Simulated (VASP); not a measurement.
# Rb3Na (Pm-3m) in VASP: settings compared

The runs below take Rb3Na through single point, relaxation of cell and atoms, with BLYP+D3(BJ), PBEsol+D3(BJ), PBEsol.

Everything below comes from runs of VASP 6.6.1. Logs are shortened: lines on timing, memory, paths and dates and some standing lists are left out, and cuts for length are marked.

**1. The cell of the first run**

Symmetry: Pm-3m, No. 221, cubic system. The conventional cell has a = 6.448 Å, b = 6.448 Å, c = 6.448 Å, α = 90.00°, β = 90.00°, γ = 90.00°.

**2. Single point, BLYP+D3(BJ)**

The input, INCAR:

```
SYSTEM = Rb3Na
PREC = Accurate
ENCUT = 520
EDIFF = 1E-6
ISMEAR = 1
SIGMA = 0.1
LREAL = .FALSE.
LASPH = .TRUE.
NELM = 60
ALGO = Normal
ISIF = 2
LWAVE = .FALSE.
LCHARG = .FALSE.
GGA = B5
ALDAX = 1.0
AGGAX = 1.0
AGGAC = 1.0
ALDAC = 0.0
IVDW = 12
VDW_S6 = 1.0
VDW_S8 = 2.6996
VDW_A1 = 0.4298
VDW_A2 = 4.2359
NBANDS = 25
```

The input, KPOINTS:

```
regular mesh
0
G
  3 3 3
  0 0 0
```

The input, POSCAR:

```
Rb3Na
1.0
    6.4476009543      0.0000000000      0.0000000000
    0.0000000000      6.4476009543      0.0000000000
    0.0000000000      0.0000000000      6.4476009543
Rb Na
3 1
Direct
    0.0000000000      0.5000000000      0.5000000000
    0.5000000000      0.0000000000      0.5000000000
    0.5000000000      0.5000000000      0.0000000000
    0.0000000000      0.0000000000      0.0000000000
```

Potentials or basis: VASP PAW PBE potentials, release 64 (Rb_sv, Na_pv).

Started as:

```sh
$ cat potpaw_PBE.64/Rb_sv/POTCAR potpaw_PBE.64/Na_pv/POTCAR > POTCAR
$ mpirun -np 1 vasp_std > vasp.out
```

OUTCAR:

```text
SYSTEM = Rb3Na
   PREC = Accurate
   ENCUT = 520
   EDIFF = 1E-6
   ISMEAR = 1
   LREAL = .FALSE.
   LASPH = .TRUE.
   NELM = 60
   ISIF = 2
   GGA = B5
   IVDW = 12
 IVDW          = 12

 ion  position               nearest neighbor table
   1  0.000  0.500  0.500-   2 4.56   3 4.56   3 4.56   2 4.56   2 4.56   3 4.56   3 4.56   2 4.56

   2  0.500  0.000  0.500-   1 4.56   3 4.56   3 4.56   1 4.56   3 4.56   3 4.56   1 4.56   1 4.56

   3  0.500  0.500  0.000-   1 4.56   2 4.56   1 4.56   2 4.56   2 4.56   2 4.56   1 4.56   1 4.56

   4  0.000  0.000  0.000-

  LATTYP: Found a simple cubic cell.
 ALAT       =     6.4476009543

  Lattice vectors:

 A1 = (   6.4476009543,   0.0000000000,   0.0000000000)
 A2 = (   0.0000000000,   6.4476009543,   0.0000000000)
 A3 = (   0.0000000000,   0.0000000000,   6.4476009543)

Analysis of symmetry for initial positions (statically):
=====================================================================
 Subroutine PRICEL returns:
 Original cell was already a primitive cell.

 Routine SETGRP: Setting up the symmetry group for a
 simple cubic supercell.

 Subroutine GETGRP returns: Found 48 space group operations
[... 9 lines left out ...]

 Routine SETGRP: Setting up the symmetry group for a
 simple cubic supercell.

 Subroutine GETGRP returns: Found 48 space group operations
[... 11 lines left out ...]
                                     Primitive cell

  volume of cell :     268.0368

  direct lattice vectors                    reciprocal lattice vectors
     6.447600954  0.000000000  0.000000000     0.155096447  0.000000000  0.000000000
     0.000000000  6.447600954  0.000000000     0.000000000  0.155096447  0.000000000
     0.000000000  0.000000000  6.447600954     0.000000000  0.000000000  0.155096447

  length of vectors
     6.447600954  6.447600954  6.447600954     0.155096447  0.155096447  0.155096447

  position of ions in fractional coordinates (direct lattice)
     0.000000000  0.500000000  0.500000000
     0.500000000  0.000000000  0.500000000
     0.500000000  0.500000000  0.000000000
     0.000000000  0.000000000  0.000000000

  ion indices of the primitive-cell ions
   primitive index   ion index
                 1           1
                 2           2
                 3           3
                 4           4

----------------------------------------------------------------------------------------

 KPOINTS: regular mesh

Automatic generation of k-mesh.
 Grid dimensions read from file:
 generate k-points for:    3    3    3

 Generating k-lattice:

  Cartesian coordinates                     Fractional coordinates (reciprocal lattice)
     0.051698816  0.000000000  0.000000000     0.333333333  0.000000000  0.000000000
     0.000000000  0.051698816  0.000000000     0.000000000  0.333333333  0.000000000
     0.000000000  0.000000000  0.051698816     0.000000000  0.000000000  0.333333333

  Length of vectors
     0.051698816  0.051698816  0.051698816

  Shift w.r.t. Gamma in fractional coordinates (k-lattice)
     0.000000000  0.000000000  0.000000000

 Subroutine IBZKPT returns following result:
 ===========================================

 Found      4 irreducible k-points:

 Following reciprocal coordinates:
            Coordinates               Weight
  0.000000  0.000000  0.000000      1.000000
  0.333333  0.000000  0.000000      6.000000
  0.333333  0.333333  0.000000     12.000000
  0.333333  0.333333  0.333333      8.000000
   k-points           NKPTS =      4   k-points in BZ     NKDIM =      4   number of bands    NBANDS=     25
   number of dos      NEDOS =    301   number of ions     NIONS =      4
   total plane-waves  NPLWV = 110592
   dimension x,y,z NGX =    48 NGY =   48 NGZ =   48
   dimension x,y,z NGXF=    96 NGYF=   96 NGZF=   96
   ions per type =               3   1
   NGX,Y,Z   is equivalent  to a cutoff of  12.38, 12.38, 12.38 a.u.
   NGXF,Y,Z  is equivalent  to a cutoff of  24.75, 24.75, 24.75 a.u.
 SYSTEM =  Rb3Na
   PREC   = accura    normal or accurate (medium, high low for compatibility)
   ISTART =      0    job   : 0-new  1-cont  2-samecut
   ICHARG =      2    charge: 1-file 2-atom 10-const
   ISPIN  =      1    spin polarized calculation?
   LNONCOLLINEAR =      F non collinear calculations
   LSORBIT =      F    spin-orbit coupling
   LASPH  =      T    aspherical Exc in radial PAW
   ENCUT  =  520.0 eV  38.22 Ry    6.18 a.u.  11.99 11.99 11.99*2*pi/ulx,y,z
   NELM   =     60;   NELMIN=  2; NELMDL= -5     # of ELM steps
   EDIFF  = 0.1E-05   stopping-criterion for ELM
   LREAL  =      F    real-space projection
   EDIFFG = 0.1E-04   stopping-criterion for IOM
   NSW    =      0    number of steps for IOM
   IBRION =     -1    ionic relax: 0-MD 1-quasi-New 2-CG
   NFREE  =      0    steps in history (QN), initial steepest desc. (CG)
   ISIF   =      2    stress and relaxation
   ISYM   =      2    0-nonsym 1-usesym 2-fastsym
   POTIM  = 0.5000    time-step for ionic-motion
   TEBEG  =    0.0;   TEEND  =   0.0 temperature during run
   PSTRESS=    0.0 pullay stress
   NELECT =      34.0000    total number of electrons
   NUPDOWN=      -1.0000    fix difference up-down
   EMIN   =  10.00;   EMAX   =-10.00  energy-range for DOS
   EFERMI =   0.00;   METHOD = LEGACY
   ISMEAR =     1;   SIGMA  =   0.10  broadening in eV -4-tet -1-fermi 0-gaus
   EFERMI_NEDOS =   21; number of points for ismear=-14 and -15
   IALGO  =     38    algorithm
   IMIX   =      4    mixing-type and parameters
     AMIX     =   0.40;   BMIX     =  1.00
     AMIX_MAG =   1.60;   BMIX_MAG =  1.00
  volume/ion in A,a.u.               =      67.01       452.20
  Fermi-wavevector in a.u.,A,eV,Ry     =   0.822564  1.554420  9.205857  0.676611
  Thomas-Fermi vector in A             =   1.933921
   LORBIT       =      0    0 simple, 1 ext, 2 COOP (PROOUT), +10 PAW based schemes
   GGA     = B5    functional components
   LHFCALC =     F    Hartree Fock is set to
   AEXX    =    0.0000 exact exchange contribution
   IVDW    =    12    specifies the selected vdW correction
   LEPSILON=     F    determine dielectric tensor
   LRPA    =     F    only Hartree local field effects (RPA)
 non-spin polarized calculation
 Methfessel and Paxton  Order N= 1 SIGMA  =   0.10
  energy-cutoff  :      520.00
  volume of cell :      268.04
 maximum number of plane-waves:      7241
 NGX is ok and might be reduce to    48
   NGX = 23   NGY = 23   NGZ = 23

 number of electron      33.9999976 magnetization

 Free energy of the ion-electron system (eV)
  ---------------------------------------------------
  ext. energy  EPLUGINS =         0.00000000
  ---------------------------------------------------
  free energy    TOTEN  =        -2.45357198 eV

  energy without entropy =       -2.44714950  energy(sigma->0) =       -2.45143115

 E-fermi :   0.7452     XC(G=0):  -5.5554

 val. band max:        0.7007122886   @ k =   0.3333   0.3333   0.3333
 cond. band min:       0.7887470689   @ k =   0.3333   0.3333   0.0000
 fundamental gap:      0.0880347802
 Fermi energy:         0.7452275239

 k-point     1 :       0.0000    0.0000    0.0000
  band No.  band energies     occupation
      1     -28.1766      2.00000
      2     -28.1607      2.00000
      3     -28.1607      2.00000
      4     -24.2530      2.00000
      5     -24.2530      2.00000
      6     -24.2530      2.00000
[... 17 lines left out ...]
     24       2.9060      0.00000
     25       2.9060      0.00000

 k-point     2 :       0.3333    0.0000    0.0000
  band No.  band energies     occupation
      1     -28.1733      2.00000
      2     -28.1641      2.00000
      3     -28.1607      2.00000
      4     -24.2530      2.00000
      5     -24.2530      2.00000
      6     -24.2530      2.00000
[... 17 lines left out ...]
     24       3.1658      0.00000
     25       3.6838      0.00000

 k-point     3 :       0.3333    0.3333    0.0000
  band No.  band energies     occupation
      1     -28.1705      2.00000
      2     -28.1647      2.00000
      3     -28.1629      2.00000
      4     -24.2530      2.00000
      5     -24.2530      2.00000
      6     -24.2530      2.00000
[... 17 lines left out ...]
     24       3.3624      0.00000
     25       3.5912      0.00000

 k-point     4 :       0.3333    0.3333    0.3333
  band No.  band energies     occupation
      1     -28.1686      2.00000
      2     -28.1647      2.00000
      3     -28.1647      2.00000
      4     -24.2530      2.00000
      5     -24.2530      2.00000
      6     -24.2530      2.00000
[... 17 lines left out ...]
     24       3.9857      0.00000
     25       3.9875      0.00000

------------------------ aborting loop because EDIFF is reached ----------------------------------------

 Edisp (eV)   -1.25912

 E8    (eV) :    -1.0276

  FORCE on cell =-STRESS in cart. coord.  units (eV):
  Direction    XX          YY          ZZ          XY          YZ          ZX
  --------------------------------------------------------------------------------------
  -------------------------------------------------------------------------------------
  Total      -0.04586    -0.04586    -0.04586    -0.00000    -0.00000     0.00000
  in kB      -0.27413    -0.27413    -0.27413    -0.00000    -0.00000     0.00000
  external pressure =       -0.27 kB  Pullay stress =        0.00 kB

 VOLUME and BASIS-vectors are now :
 -----------------------------------------------------------------------------
  energy-cutoff  :      520.00
  volume of cell :      268.04
      direct lattice vectors                 reciprocal lattice vectors
     6.447600954  0.000000000  0.000000000     0.155096447  0.000000000  0.000000000
     0.000000000  6.447600954  0.000000000     0.000000000  0.155096447  0.000000000
     0.000000000  0.000000000  6.447600954     0.000000000  0.000000000  0.155096447

 POSITION                                       TOTAL-FORCE (eV/Angst)
 -----------------------------------------------------------------------------------
      0.00000      3.22380      3.22380         0.000000      0.000000      0.000000
      3.22380      0.00000      3.22380         0.000000      0.000000      0.000000
      3.22380      3.22380      0.00000         0.000000      0.000000      0.000000
      0.00000      0.00000      0.00000         0.000000      0.000000      0.000000
 -----------------------------------------------------------------------------------
    total drift:                                0.000000     -0.000000     -0.000000

  FREE ENERGIE OF THE ION-ELECTRON SYSTEM (eV)
  ---------------------------------------------------
  free  energy   TOTEN  =        -3.7126904866 eV

  energy  without entropy=       -3.7062680073  energy(sigma->0) =       -3.71054966
```

Wall time 64 s (1 thread of Intel Xeon 6975P-C, shared host); peak memory 0.31 GiB.

Results:

```yaml
Free_energy: -3.7127 eV
Pressure: 0.0 GPa
Band_gap_on_the_k_mesh: zero (band 17 reaches 0.97 eV, above the bottom of band 18 at 0.79 eV)
Dispersion_energy_per_atom: -0.315 eV
```

Caveat: the PAW data sets were made with another functional, which shifts forces and pressure a little; pairwise dispersion overbinds metals, which lowers pressure and volume.

**3. Single point, PBEsol+D3(BJ)**

This run uses another cell than the first one, of 67.52 Å³/atom, 1.008 times its volume.

The input, INCAR:

```
ALGO = Normal ; EDIFF = 1E-6
ENCUT = 520 ; GGA = PS
ISIF = 2 ; ISMEAR = 1
IVDW = 12 ; LASPH = T
LCHARG = F ; LREAL = F
LWAVE = F ; NBANDS = 25
NELM = 80 ; PREC = Accurate
SIGMA = 0.1
```

The input, KPOINTS:

```
k-points
0
Gamma
  3 3 3
```

The input, POSCAR:

```
Rb3Na
1.0
    6.4640195995      0.0000000000      0.0000000000
    0.0000000000      6.4640195995      0.0000000000
    0.0000000000      0.0000000000      6.4640195995
Rb Na
3 1
Direct
    0.0000000000      0.5000000000      0.5000000000
    0.5000000000      0.0000000000      0.5000000000
    0.5000000000      0.5000000000      0.0000000000
    0.0000000000      0.0000000000      0.0000000000
```

Potentials or basis: VASP PAW PBE potentials, release 64 (Rb_sv, Na_pv).

Started as:

```sh
$ cat potpaw_PBE.64/Rb_sv/POTCAR potpaw_PBE.64/Na_pv/POTCAR > POTCAR
$ mpirun -np 1 vasp_std > vasp.out
```

Run time: 26 s. Hardware: 1 thread of Intel Xeon 6975P-C, shared host; peak memory 0.31 GiB.

It converged, with:

```yaml
Free_energy: -4.7588 eV
Pressure: 0.0 GPa
Band_gap_on_the_k_mesh: zero (band 17 reaches 0.52 eV, above the bottom of band 18 at 0.18 eV)
Dispersion_energy_per_atom: -0.142 eV
```

Levels at points of the mesh, in eV from the Fermi level:
```tsv
k point	band 12	band 13	band 14	band 15	band 16	band 17	band 18	band 19	band 20	band 21
(0.00, 0.00, 0.00)	-12.73	-12.68	-12.68	-12.68	-2.25	0.33	1.13	1.13	1.75	1.75
```

Caveat: the PAW data sets were made with another functional, which shifts forces and pressure a little; pairwise dispersion overbinds metals, which lowers pressure and volume.

[end of part 1 of 3]
